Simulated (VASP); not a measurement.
# K2CaC2O6 (R-3m) in VASP: electric field gradients with r2SCAN

Aim: the electric field gradients of K2CaC2O6 with r2SCAN.

Program: VASP 6.6.1. These are calculated values, not measurements. Logs are shortened: lines on timing, memory, paths and dates and some standing lists are left out, and cuts for length are marked.

## Step 1: The cell of the first run

The structure is trigonal, space group R-3m (No. 166). The conventional cell has a = 5.380 Å, b = 5.380 Å, c = 18.120 Å, α = 90.00°, β = 90.00°, γ = 120.00°. K (site symmetry 3m) has 12 O at 2.82 to 3.91 Å and 7 C at 3.21 to 3.90 Å and 3 K at 3.47 Å and 4 Ca at 3.79 to 3.84 Å within 4.0 Å. Ca (site symmetry -3m) has 6 O at 2.31 Å within 3.1 Å. C (site symmetry 3m) has 3 O at 1.30 Å within 1.7 Å. Within 1.7 Å of O (site symmetry m) lie 1 C at 1.30 Å.

## Step 2: Electric field gradients, r2SCAN

File POSCAR:

```
K2CaC2O6
1.0
    2.6900000000      1.5530722241      6.0400000000
   -2.6900000000      1.5530722241      6.0400000000
    0.0000000000     -3.1061444482      6.0400000000
K Ca C O
2 1 2 6
Direct
    0.2090917374      0.2090917374      0.2090917374
    0.7909082626      0.7909082626      0.7909082626
    0.0000000000      0.0000000000      0.0000000000
    0.5877973805      0.5877973805      0.5877973805
    0.4122026195      0.4122026195      0.4122026195
    0.7262156676      0.3092165389      0.7262156676
    0.7262156676      0.7262156676      0.3092165389
    0.3092165389      0.7262156676      0.7262156676
    0.2737843324      0.6907834611      0.2737843324
    0.6907834611      0.2737843324      0.2737843324
    0.2737843324      0.2737843324      0.6907834611
```

File INCAR.step1:

```
ALGO = Normal
EDIFF = 1E-4
ENCUT = 520
GGA = PE
ISMEAR = -1
LASPH = T
LCHARG = F
LREAL = F
LWAVE = T
NBANDS = 47
NELM = 100
PREC = Accurate
SIGMA = 0.02
```

File INCAR.step2:

```
ALGO = Normal
EDIFF = 1E-8
ENCUT = 520
ISIF = 2
ISMEAR = -1
ISTART = 1
LASPH = T
LCHARG = F
LEFG = T
LMIXTAU = T
LREAL = F
LWAVE = F
METAGGA = R2SCAN
NBANDS = 47
NELM = 100
PREC = Accurate
SIGMA = 0.02
```

File KPOINTS:

```
k-points
0
Gamma
  5 5 5
```

Potentials or basis: VASP PAW PBE potentials, release 64 (K_sv, Ca_sv, C, O).

Started as:

```bash
cat potpaw_PBE.64/K_sv/POTCAR potpaw_PBE.64/Ca_sv/POTCAR potpaw_PBE.64/C/POTCAR potpaw_PBE.64/O/POTCAR > POTCAR
cp INCAR.step1 INCAR
mpirun -np 1 vasp_std > vasp.out
cp INCAR.step2 INCAR
mpirun -np 1 vasp_std > vasp.out
```

OUTCAR:

```text
EDIFF = 1E-8
   ENCUT = 520
   ISIF = 2
   ISMEAR = -1
   ISTART = 1
   LASPH = T
   LREAL = F
   METAGGA = R2SCAN
   NELM = 100
   PREC = Accurate

 ion  position               nearest neighbor table
   1  0.209  0.209  0.209-   6 2.82   8 2.82   6 2.82   8 2.82   7 2.82   7 2.82   2 3.47   2 3.47
                             2 3.47
   2  0.791  0.791  0.791-  10 2.82   9 2.82   9 2.82  10 2.82  11 2.82  11 2.82   1 3.47   1 3.47
                             1 3.47
   3  0.000  0.000  0.000-   7 2.31  11 2.31   8 2.31   9 2.31  10 2.31   6 2.31
   4  0.588  0.588  0.588-   7 1.30   6 1.30   8 1.30
   5  0.412  0.412  0.412-  11 1.30  10 1.30   9 1.30
   6  0.726  0.309  0.726-   4 1.30   3 2.31   1 2.82   1 2.82
   7  0.726  0.726  0.309-   4 1.30   3 2.31   1 2.82   1 2.82
   8  0.309  0.726  0.726-   4 1.30   3 2.31   1 2.82   1 2.82
   9  0.274  0.691  0.274-   5 1.30   3 2.31   2 2.82   2 2.82
  10  0.691  0.274  0.274-   5 1.30   3 2.31   2 2.82   2 2.82
  11  0.274  0.274  0.691-   5 1.30   3 2.31   2 2.82   2 2.82

  LATTYP: Found a trigonal (rhomboedric) cell.
 ALAT       =     6.7918873175
 COS(alpha) =     0.6862717611

  Lattice vectors:

 A1 = (   2.6900000000,   1.5530722241,   6.0400000000)
 A2 = (  -2.6900000000,   1.5530722241,   6.0400000000)
 A3 = (   0.0000000000,  -3.1061444482,   6.0400000000)

Analysis of symmetry for initial positions (statically):
=====================================================================
 Subroutine PRICEL returns:
 Original cell was already a primitive cell.

 Routine SETGRP: Setting up the symmetry group for a
 trigonal (rhombohedral) supercell.

 Subroutine GETGRP returns: Found 12 space group operations
 (whereof 12 operations were pure point group operations)
 out of a pool of 12 trial point group operations.

The static configuration has the point symmetry D_3d.

Analysis of symmetry for dynamics (positions and initial velocities):
=====================================================================
 Subroutine PRICEL returns:
 Original cell was already a primitive cell.

 Routine SETGRP: Setting up the symmetry group for a
 trigonal (rhombohedral) supercell.

 Subroutine GETGRP returns: Found 12 space group operations
 (whereof 12 operations were pure point group operations)
[... 1128 lines left out ...]

 VOLUME and BASIS-vectors are now :
 -----------------------------------------------------------------------------
  energy-cutoff  :      520.00
  volume of cell :      151.40
      direct lattice vectors                 reciprocal lattice vectors
     2.690000000  1.553072224  6.040000000     0.185873606  0.107314176  0.055187638
    -2.690000000  1.553072224  6.040000000    -0.185873606  0.107314176  0.055187638
     0.000000000 -3.106144448  6.040000000     0.000000000 -0.214628353  0.055187638

 POSITION                                       TOTAL-FORCE (eV/Angst)
 -----------------------------------------------------------------------------------
      0.00000      0.00000      3.78874         0.000000     -0.000000     -0.030819
      0.00000      0.00000     14.33126         0.000000     -0.000000      0.030819
      0.00000      0.00000      0.00000         0.000000     -0.000000      0.000000
      0.00000      0.00000     10.65089         0.000000     -0.000000     -0.077912
      0.00000      0.00000      7.46911         0.000000     -0.000000      0.077912
      1.12173     -0.64763     10.64035        -0.153330      0.088525     -0.009878
      0.00000      1.29526     10.64035         0.000000     -0.177050     -0.009878
     -1.12173     -0.64763     10.64035         0.153330      0.088525     -0.009878
     -1.12173      0.64763      7.47965         0.153330     -0.088525      0.009878
      1.12173      0.64763      7.47965        -0.153330     -0.088525      0.009878
      0.00000     -1.29526      7.47965         0.000000      0.177050      0.009878
 -----------------------------------------------------------------------------------
    total drift:                               -0.000000     -0.000000      0.000000

  FREE ENERGIE OF THE ION-ELECTRON SYSTEM (eV)
  ---------------------------------------------------
  free  energy   TOTEN  =       -98.5106509551 eV

  energy  without entropy=      -98.5106509550  energy(sigma->0) =      -98.51065096

 Electric field gradients (V/A^2)
---------------------------------------------------------------------
 ion       V_xx      V_yy      V_zz      V_xy      V_xz      V_yz
---------------------------------------------------------------------
   1     -10.898   -10.898    21.796    -0.000    -0.000     0.000
   2     -10.898   -10.898    21.796    -0.000     0.000     0.000
   3       1.206     1.206    -2.411    -0.000    -0.000     0.000
   4     -20.356   -20.356    40.712    -0.000     0.000     0.000
   5     -20.356   -20.356    40.712    -0.000     0.000     0.000
   6      61.090   -62.064     0.974  -106.654    -1.344     0.776
   7    -123.641   122.666     0.974    -0.000     0.000    -1.552
   8      61.090   -62.064     0.974   106.654     1.344     0.776
   9      61.090   -62.064     0.974  -106.654    -1.344     0.776
  10      61.090   -62.064     0.974   106.654     1.344     0.776
  11    -123.641   122.666     0.974     0.000    -0.000    -1.552
---------------------------------------------------------------------

 Electric field gradients after diagonalization (V/A^2)
 (convention: |V_zz| > |V_xx| > |V_yy|)
----------------------------------------------------------------------
 ion       V_xx      V_yy      V_zz     asymmetry (V_yy - V_xx)/ V_zz
----------------------------------------------------------------------
   1     -10.898   -10.898    21.796       0.000
   2     -10.898   -10.898    21.796       0.000
   3       1.206     1.206    -2.411       0.000
   4     -20.356   -20.356    40.712       0.000
   5     -20.356   -20.356    40.712       0.000
   6     122.686     0.955  -123.641       0.985
   7     122.686     0.955  -123.641       0.985
   8     122.686     0.955  -123.641       0.985
   9     122.686     0.955  -123.641       0.985
  10     122.686     0.955  -123.641       0.985
  11     122.686     0.955  -123.641       0.985
----------------------------------------------------------------------

           NMR quadrupolar parameters

 Cq : quadrupolar parameter    Cq=e*Q*V_zz/h
 eta: asymmetry parameters     (V_yy - V_xx)/ V_zz
 Q  : nuclear electric quadrupole moment in mb (millibarn)
----------------------------------------------------------------------
 ion       Cq(MHz)       eta       Q (mb)
----------------------------------------------------------------------
   1       0.053       0.000       1.000
   2       0.053       0.000       1.000
   3      -0.006       0.000       1.000
   4       0.098       0.000       1.000
   5       0.098       0.000       1.000
   6      -0.299       0.985       1.000
   7      -0.299       0.985       1.000
   8      -0.299       0.985       1.000
   9      -0.299       0.985       1.000
  10      -0.299       0.985       1.000
  11      -0.299       0.985       1.000
----------------------------------------------------------------------
```

OUTCAR.step1:

```text
EDIFF = 1E-4
   ENCUT = 520
   GGA = PE
   ISMEAR = -1
   LASPH = T
[... 1200 lines left out ...]
     -1.12173     -0.64763     10.64035        -0.197452     -0.113999     -0.002622
     -1.12173      0.64763      7.47965        -0.197452      0.113999      0.002622
      1.12173      0.64763      7.47965         0.197452      0.113999      0.002622
      0.00000     -1.29526      7.47965         0.000000     -0.227997      0.002622
 -----------------------------------------------------------------------------------
    total drift:                               -0.000000     -0.000000      0.000000

  FREE ENERGIE OF THE ION-ELECTRON SYSTEM (eV)
  ---------------------------------------------------
  free  energy   TOTEN  =       -74.3531385111 eV

  energy  without entropy=      -74.3531385111  energy(sigma->0) =      -74.35313851
```

Run time: 15 min. Hardware: 1 thread of Intel Xeon Platinum 8488C (Sapphire Rapids), shared host; peak memory 0.5 GiB.

What came out:

```yaml
Free_energy: -98.5107 eV
Pressure: -0.2 GPa
Largest_force: 0.177 eV/Å
Band_gap_on_the_k_mesh: 5.12 eV
Largest_electric_field_gradient_by_atom: K +21.8; Ca -2.4; C +40.7; O -123.6 V/Å²
```

Forces in eV/Å, atoms in the order of the input:
```
K    0.000  0.000 -0.031
K    0.000  0.000  0.031
Ca   0.000  0.000  0.000
C    0.000  0.000 -0.078
C    0.000  0.000  0.078
O   -0.153  0.089 -0.010
O    0.000 -0.177 -0.010
O    0.153  0.089 -0.010
O    0.153 -0.089  0.010
O   -0.153 -0.089  0.010
O    0.000  0.177  0.010
```

Levels at points of the mesh, in eV from the valence-band top:
| k point | band 34 | band 35 | band 36 | band 37 | band 38 | band 39 |
| --- | --- | --- | --- | --- | --- | --- |
| (0.00, 0.00, 0.00) | -1.45 | -0.17 | 0.00 | 5.12 | 5.26 | 5.91 |

Electric field gradients, principal values (V/Å²):
```tsv
atom	least	middle	greatest (by size)
1 K	-10.898	-10.898	21.796
2 K	-10.898	-10.898	21.796
3 Ca	1.206	1.206	-2.411
4 C	-20.356	-20.356	40.712
5 C	-20.356	-20.356	40.712
6 O	0.955	122.686	-123.641
7 O	0.955	122.686	-123.641
8 O	0.955	122.686	-123.641
9 O	0.955	122.686	-123.641
10 O	0.955	122.686	-123.641
11 O	0.955	122.686	-123.641
```

Caveat: without QUAD_EFG the Cq values of the log hold for a quadrupole moment of 1 mb, not for the nuclei; the PAW data sets were made with another functional, which shifts forces and pressure a little; an odd mesh through Γ misses points on the zone boundary, where band edges can lie.
